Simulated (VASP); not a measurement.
# ZnIr (P-6m2) in VASP: single point with r2SCAN

Aim: the single point of ZnIr with r2SCAN.

Everything below comes from runs of VASP 6.6.1. Logs are shortened: lines on timing, memory, paths and dates and some standing lists are left out, and cuts for length are marked.

## 1. The cell of the first run

It takes space group P-6m2 (No. 187, hexagonal). The conventional cell has a = 2.777 Å, b = 2.777 Å, c = 4.164 Å, α = 90.00°, β = 90.00°, γ = 120.00°. Within 3.5 Å of Zn (site symmetry -6m2) lie 6 Ir at 2.63 Å and 6 Zn at 2.78 Å. Ir (site symmetry -6m2) has 6 Zn at 2.63 Å and 6 Ir at 2.78 Å within 3.5 Å.

## 2. Single point, r2SCAN

Input file POSCAR:

```
ZnIr
1.0
    2.7771790596      0.0000000000      0.0000000000
   -1.3885895298      2.4051076165      0.0000000000
    0.0000000000      0.0000000000      4.1638620700
Zn Ir
1 1
Direct
    0.6666666700      0.3333333300      0.5000000000
    0.0000000000      0.0000000000      0.0000000000
```

Input file INCAR.step1:

```
PREC     = Accurate       # precision mode
ENCUT    = 550            # plane-wave cutoff, eV
ISMEAR   = 0              # smearing method
SIGMA    = 0.1            # smearing width, eV
LREAL    = False          # projectors in reciprocal space
LASPH    = True           # aspherical terms in the spheres
NELM     = 120            # most SCF steps
NBANDS   = 18             # bands
GGA      = PE             # functional
ALGO     = Normal         # electronic algorithm
EDIFF    = 1E-5           # SCF threshold, eV
LWAVE    = True           # write WAVECAR
LCHARG   = False          # write CHGCAR
GGA_COMPAT= False
```

Input file INCAR.step2:

```
PREC     = Accurate       # precision mode
ENCUT    = 550            # plane-wave cutoff, eV
EDIFF    = 1E-6           # SCF threshold, eV
ISMEAR   = 0              # smearing method
SIGMA    = 0.1            # smearing width, eV
LREAL    = False          # projectors in reciprocal space
LASPH    = True           # aspherical terms in the spheres
NELM     = 120            # most SCF steps
ALGO     = Normal         # electronic algorithm
ISIF     = 2              # what is computed and relaxed
LWAVE    = False          # write WAVECAR
LCHARG   = False          # write CHGCAR
METAGGA  = R2SCAN         # meta-GGA
LMIXTAU  = True         
NBANDS   = 18             # bands
ISTART   = 1            
GGA_COMPAT= False
```

Input file KPOINTS:

```
Automatic mesh
0
Gamma
  9 9 4
```

Potentials or basis: VASP PAW PBE potentials, release 64 (Zn, Ir).

The run is started by

```console
$ cat potpaw_PBE.64/Zn/POTCAR potpaw_PBE.64/Ir/POTCAR > POTCAR
$ cp INCAR.step1 INCAR
$ mpirun -np 1 vasp_std > vasp.out
$ cp INCAR.step2 INCAR
$ mpirun -np 1 vasp_std > vasp.out
```

OUTCAR:

```text
PREC = Accurate
   ENCUT = 550
   EDIFF = 1E-6
   ISMEAR = 0
   LREAL = False
   LASPH = True
   NELM = 120
   ISIF = 2
   METAGGA = R2SCAN
   ISTART = 1

 ion  position               nearest neighbor table
   1  0.667  0.333  0.500-   2 2.63   2 2.63   2 2.63   2 2.63   2 2.63   2 2.63
   2  0.000  0.000  0.000-   1 2.63   1 2.63   1 2.63   1 2.63   1 2.63   1 2.63

  LATTYP: Found a hexagonal cell.
 ALAT       =     2.7771790596
 C/A-ratio  =     1.4993135050

  Lattice vectors:

 A1 = (   2.7771790596,   0.0000000000,   0.0000000000)
 A2 = (  -1.3885895298,   2.4051076165,   0.0000000000)
 A3 = (   0.0000000000,   0.0000000000,   4.1638620700)

Analysis of symmetry for initial positions (statically):
=====================================================================
 Subroutine PRICEL returns:
 Original cell was already a primitive cell.

 Routine SETGRP: Setting up the symmetry group for a
 hexagonal supercell.

 Subroutine GETGRP returns: Found 12 space group operations
 (whereof 12 operations were pure point group operations)
 out of a pool of 24 trial point group operations.

The static configuration has the point symmetry D_3h.

Analysis of symmetry for dynamics (positions and initial velocities):
=====================================================================
 Subroutine PRICEL returns:
 Original cell was already a primitive cell.

 Routine SETGRP: Setting up the symmetry group for a
 hexagonal supercell.

 Subroutine GETGRP returns: Found 12 space group operations
 (whereof 12 operations were pure point group operations)
 out of a pool of 24 trial point group operations.

The dynamic configuration has the point symmetry D_3h.

 Subroutine INISYM returns: Found 12 space group operations
 (whereof 12 operations are pure point group operations),
 and found     1 'primitive' translations

----------------------------------------------------------------------------------------

                                     Primitive cell

  volume of cell :      27.8122

  direct lattice vectors                    reciprocal lattice vectors
     2.777179060  0.000000000  0.000000000     0.360077611  0.207890905  0.000000000
    -1.388589530  2.405107617  0.000000000     0.000000000  0.415781811  0.000000000
     0.000000000  0.000000000  4.163862070     0.000000000  0.000000000  0.240161654

  length of vectors
     2.777179060  2.777179060  4.163862070     0.415781811  0.415781811  0.240161654

  position of ions in fractional coordinates (direct lattice)
     0.666666670  0.333333330  0.500000000
     0.000000000  0.000000000  0.000000000

  ion indices of the primitive-cell ions
   primitive index   ion index
                 1           1
                 2           2

----------------------------------------------------------------------------------------

 KPOINTS: Automatic mesh

Automatic generation of k-mesh.
 Grid dimensions read from file:
 generate k-points for:    9    9    4

 Generating k-lattice:

  Cartesian coordinates                     Fractional coordinates (reciprocal lattice)
     0.040008623  0.023098989  0.000000000     0.111111111  0.000000000  0.000000000
     0.000000000  0.046197979  0.000000000     0.000000000  0.111111111  0.000000000
     0.000000000  0.000000000  0.060040413     0.000000000  0.000000000  0.250000000

  Length of vectors
     0.046197979  0.046197979  0.060040413

  Shift w.r.t. Gamma in fractional coordinates (k-lattice)
     0.000000000  0.000000000  0.000000000

 Subroutine IBZKPT returns following result:
 ===========================================

 Found     36 irreducible k-points:

 Following reciprocal coordinates:
            Coordinates               Weight
  0.000000  0.000000  0.000000      1.000000
  0.111111  0.000000  0.000000      6.000000
  0.222222 -0.000000  0.000000      6.000000
  0.333333  0.000000  0.000000      6.000000
  0.444444 -0.000000  0.000000      6.000000
  0.111111  0.111111  0.000000      6.000000
[... 16 lines left out ...]
  0.333333  0.222222  0.250000     24.000000
  0.333333  0.333333  0.250000      4.000000
 [... further k-points ...]
   k-points           NKPTS =     36   k-points in BZ     NKDIM =     36   number of bands    NBANDS=     18
   number of dos      NEDOS =    301   number of ions     NIONS =      2
   total plane-waves  NPLWV =  18432
   dimension x,y,z NGX =    24 NGY =   24 NGZ =   32
   dimension x,y,z NGXF=    48 NGYF=   48 NGZF=   64
   ions per type =               1   1
   NGX,Y,Z   is equivalent  to a cutoff of  14.37, 14.37, 12.78 a.u.
   NGXF,Y,Z  is equivalent  to a cutoff of  28.73, 28.73, 25.55 a.u.
 SYSTEM =  unknown system
   PREC   = accura    normal or accurate (medium, high low for compatibility)
   ISTART =      1    job   : 0-new  1-cont  2-samecut
   ICHARG =      0    charge: 1-file 2-atom 10-const
   ISPIN  =      1    spin polarized calculation?
   LNONCOLLINEAR =      F non collinear calculations
   LSORBIT =      F    spin-orbit coupling
   LASPH  =      T    aspherical Exc in radial PAW
   ENCUT  =  550.0 eV  40.42 Ry    6.36 a.u.   5.31  5.31  7.96*2*pi/ulx,y,z
   NELM   =    120;   NELMIN=  2; NELMDL=  0     # of ELM steps
   EDIFF  = 0.1E-05   stopping-criterion for ELM
   LREAL  =      F    real-space projection
   EDIFFG = 0.1E-04   stopping-criterion for IOM
   NSW    =      0    number of steps for IOM
   IBRION =     -1    ionic relax: 0-MD 1-quasi-New 2-CG
   NFREE  =      0    steps in history (QN), initial steepest desc. (CG)
   ISIF   =      2    stress and relaxation
   ISYM   =      2    0-nonsym 1-usesym 2-fastsym
   POTIM  = 0.5000    time-step for ionic-motion
   TEBEG  =    0.0;   TEEND  =   0.0 temperature during run
   PSTRESS=    0.0 pullay stress
   NELECT =      21.0000    total number of electrons
   NUPDOWN=      -1.0000    fix difference up-down
   EMIN   =  10.00;   EMAX   =-10.00  energy-range for DOS
   EFERMI =   0.00;   METHOD = LEGACY
   ISMEAR =     0;   SIGMA  =   0.10  broadening in eV -4-tet -1-fermi 0-gaus
   EFERMI_NEDOS =   21; number of points for ismear=-14 and -15
   IALGO  =     38    algorithm
   IMIX   =      4    mixing-type and parameters
     AMIX     =   0.40;   BMIX     =  1.00
     AMIX_MAG =   1.60;   BMIX_MAG =  1.00
  volume/ion in A,a.u.               =      13.91        93.84
  Fermi-wavevector in a.u.,A,eV,Ry     =   1.490744  2.817097 30.236460  2.222317
  Thomas-Fermi vector in A             =   2.603487
   LORBIT       =      0    0 simple, 1 ext, 2 COOP (PROOUT), +10 PAW based schemes
   METAGGA = R2SCAN    functional components
   LHFCALC =     F    Hartree Fock is set to
   AEXX    =    0.0000 exact exchange contribution
   IVDW    =     0    specifies the selected vdW correction
   LEPSILON=     F    determine dielectric tensor
   LRPA    =     F    only Hartree local field effects (RPA)
 non-spin polarized calculation
 Gauss-broadening in eV      SIGMA  =   0.10
  energy-cutoff  :      550.00
  volume of cell :       27.81
 maximum number of plane-waves:       844
 NGX is ok and might be reduce to    24
   NGX = 11   NGY = 11   NGZ = 15

 number of electron      20.9999992 magnetization

 Free energy of the ion-electron system (eV)
  ---------------------------------------------------
  ext. energy  EPLUGINS =         0.00000000
  ---------------------------------------------------
  free energy    TOTEN  =       -61.72648305 eV

  energy without entropy =      -61.71993676  energy(sigma->0) =      -61.72320991

 E-fermi :   6.1837     XC(G=0): -14.2852

 val. band max:        6.1097977348   @ k =   0.0000   0.0000   0.0000
 cond. band min:       6.1935171955   @ k =   0.2222   0.1111   0.2500
 fundamental gap:      0.0837194606
 Fermi energy:         6.1837127929

 k-point     1 :       0.0000    0.0000    0.0000
  band No.  band energies     occupation
      1      -4.5983      2.00000
      2      -1.8348      2.00000
      3      -1.0376      2.00000
      4      -1.0376      2.00000
      5      -0.6956      2.00000
      6      -0.6956      2.00000
[... 10 lines left out ...]
     17      26.6886      0.00000
     18      26.6886      0.00000

 k-point     2 :       0.1111    0.0000    0.0000
  band No.  band energies     occupation
      1      -4.1942      2.00000
      2      -1.7061      2.00000
      3      -1.0837      2.00000
      4      -0.9666      2.00000
      5      -0.7742      2.00000
      6      -0.7235      2.00000
[... 10 lines left out ...]
     17      26.4574      0.00000
     18      26.7342      0.00000

 k-point     3 :       0.2222   -0.0000    0.0000
  band No.  band energies     occupation
      1      -3.1008      2.00000
      2      -1.5213      2.00000
      3      -1.0919      2.00000
      4      -0.9853      2.00000
      5      -0.7944      2.00000
      6      -0.7826      2.00000
[... 10 lines left out ...]
     17      23.7949      0.00000
     18      26.7081      0.00000

 k-point     4 :       0.3333    0.0000    0.0000
  band No.  band energies     occupation
      1      -1.9509      2.00000
      2      -1.5351      2.00000
      3      -1.2467      2.00000
      4      -0.8758      2.00000
      5      -0.6004      2.00000
      6      -0.5650      2.00000
[... 375 lines left out ...]
      4      -1.0641      2.00000
      5      -0.8511      2.00000
      6       0.6768      2.00000
[... 10 lines left out ...]
     17      20.6413      0.00000
     18      26.1885      0.00000

 k-point    23 :       0.3333    0.2222    0.2500
  band No.  band energies     occupation
      1      -1.5488      2.00000
      2      -1.3101      2.00000
      3      -1.1669      2.00000
      4      -1.0566      2.00000
      5      -0.8328      2.00000
      6       1.5459      2.00000
[... 10 lines left out ...]
     17      21.4064      0.00000
     18      23.9001      0.00000

 k-point    24 :       0.3333    0.3333    0.2500
  band No.  band energies     occupation
      1      -1.3514      2.00000
      2      -1.3503      2.00000
      3      -1.1204      2.00000
      4      -1.0430      2.00000
      5      -1.0403      2.00000
      6       2.3271      2.00000
[... 10 lines left out ...]
     17      22.7138      0.00000
     18      23.9058      0.00000

 [... further k-points ...]

------------------------ aborting loop because EDIFF is reached ----------------------------------------

  FORCE on cell =-STRESS in cart. coord.  units (eV):
  Direction    XX          YY          ZZ          XY          YZ          ZX
  --------------------------------------------------------------------------------------
  -------------------------------------------------------------------------------------
  Total       -0.1318661     -0.1318661      0.2076291     -0.0000000     -0.0000000     -0.0000000
  in kB       -7.5964191     -7.5964191     11.9609047     -0.0000000     -0.0000000     -0.0000000
  external PRESSURE =      -1.0773112 kB  Pullay stress =       0.0000000 kB

 VOLUME and BASIS-vectors are now :
 -----------------------------------------------------------------------------
  energy-cutoff  :      550.00
  volume of cell :       27.81
      direct lattice vectors                 reciprocal lattice vectors
     2.777179060  0.000000000  0.000000000     0.360077611  0.207890905  0.000000000
    -1.388589530  2.405107617  0.000000000     0.000000000  0.415781811  0.000000000
     0.000000000  0.000000000  4.163862070     0.000000000  0.000000000  0.240161654

 POSITION                                       TOTAL-FORCE (eV/Angst)
 -----------------------------------------------------------------------------------
      1.38859      0.80170      2.08193         0.000000     -0.000000      0.000000
      0.00000      0.00000      0.00000        -0.000000      0.000000      0.000000
 -----------------------------------------------------------------------------------
    total drift:                               -0.000002      0.000001      0.000000

  FREE ENERGIE OF THE ION-ELECTRON SYSTEM (eV)
  ---------------------------------------------------
  free  energy   TOTEN  =       -61.7264830532 eV

  energy  without entropy=      -61.7199367596  energy(sigma->0) =      -61.72320991
```

Run time: 79 s. Hardware: 1 thread of Intel Xeon 8481C, shared host; peak memory 0.17 GiB.

What came out:

```
Free energy            : -61.7265 eV
Pressure               : -0.1 GPa
Band gap on the k mesh : zero (an odd number of electrons rules out a gap without spin polarisation)
```

Stress tensor (GPa, compression positive):
```
-0.76  0.00  0.00
 0.00 -0.76  0.00
 0.00  0.00  1.20
```

Levels at points of the mesh, in eV from the Fermi level:
| k point | band 7 | band 8 | band 9 | band 10 | band 11 | band 12 | band 13 | band 14 |
| --- | --- | --- | --- | --- | --- | --- | --- | --- |
| (0.00, 0.00, 0.00) | -5.02 | -2.69 | -2.69 | -0.57 | -0.07 | -0.07 | 5.99 | 15.80 |
| (0.00, 0.00, 0.50) | -6.84 | -3.27 | -2.52 | -2.52 | -0.16 | -0.16 | 12.39 | 15.74 |

Caveat: the k points lie up to 0.38 Å⁻¹ apart, too coarse for converged energies and pressures of a metal; the PAW data sets were made with another functional, which shifts forces and pressure a little; spin-orbit coupling is left out, which moves the levels of the heavy elements.

The gap in the log of VASP goes by the Fermi energy; the results here count the filled bands.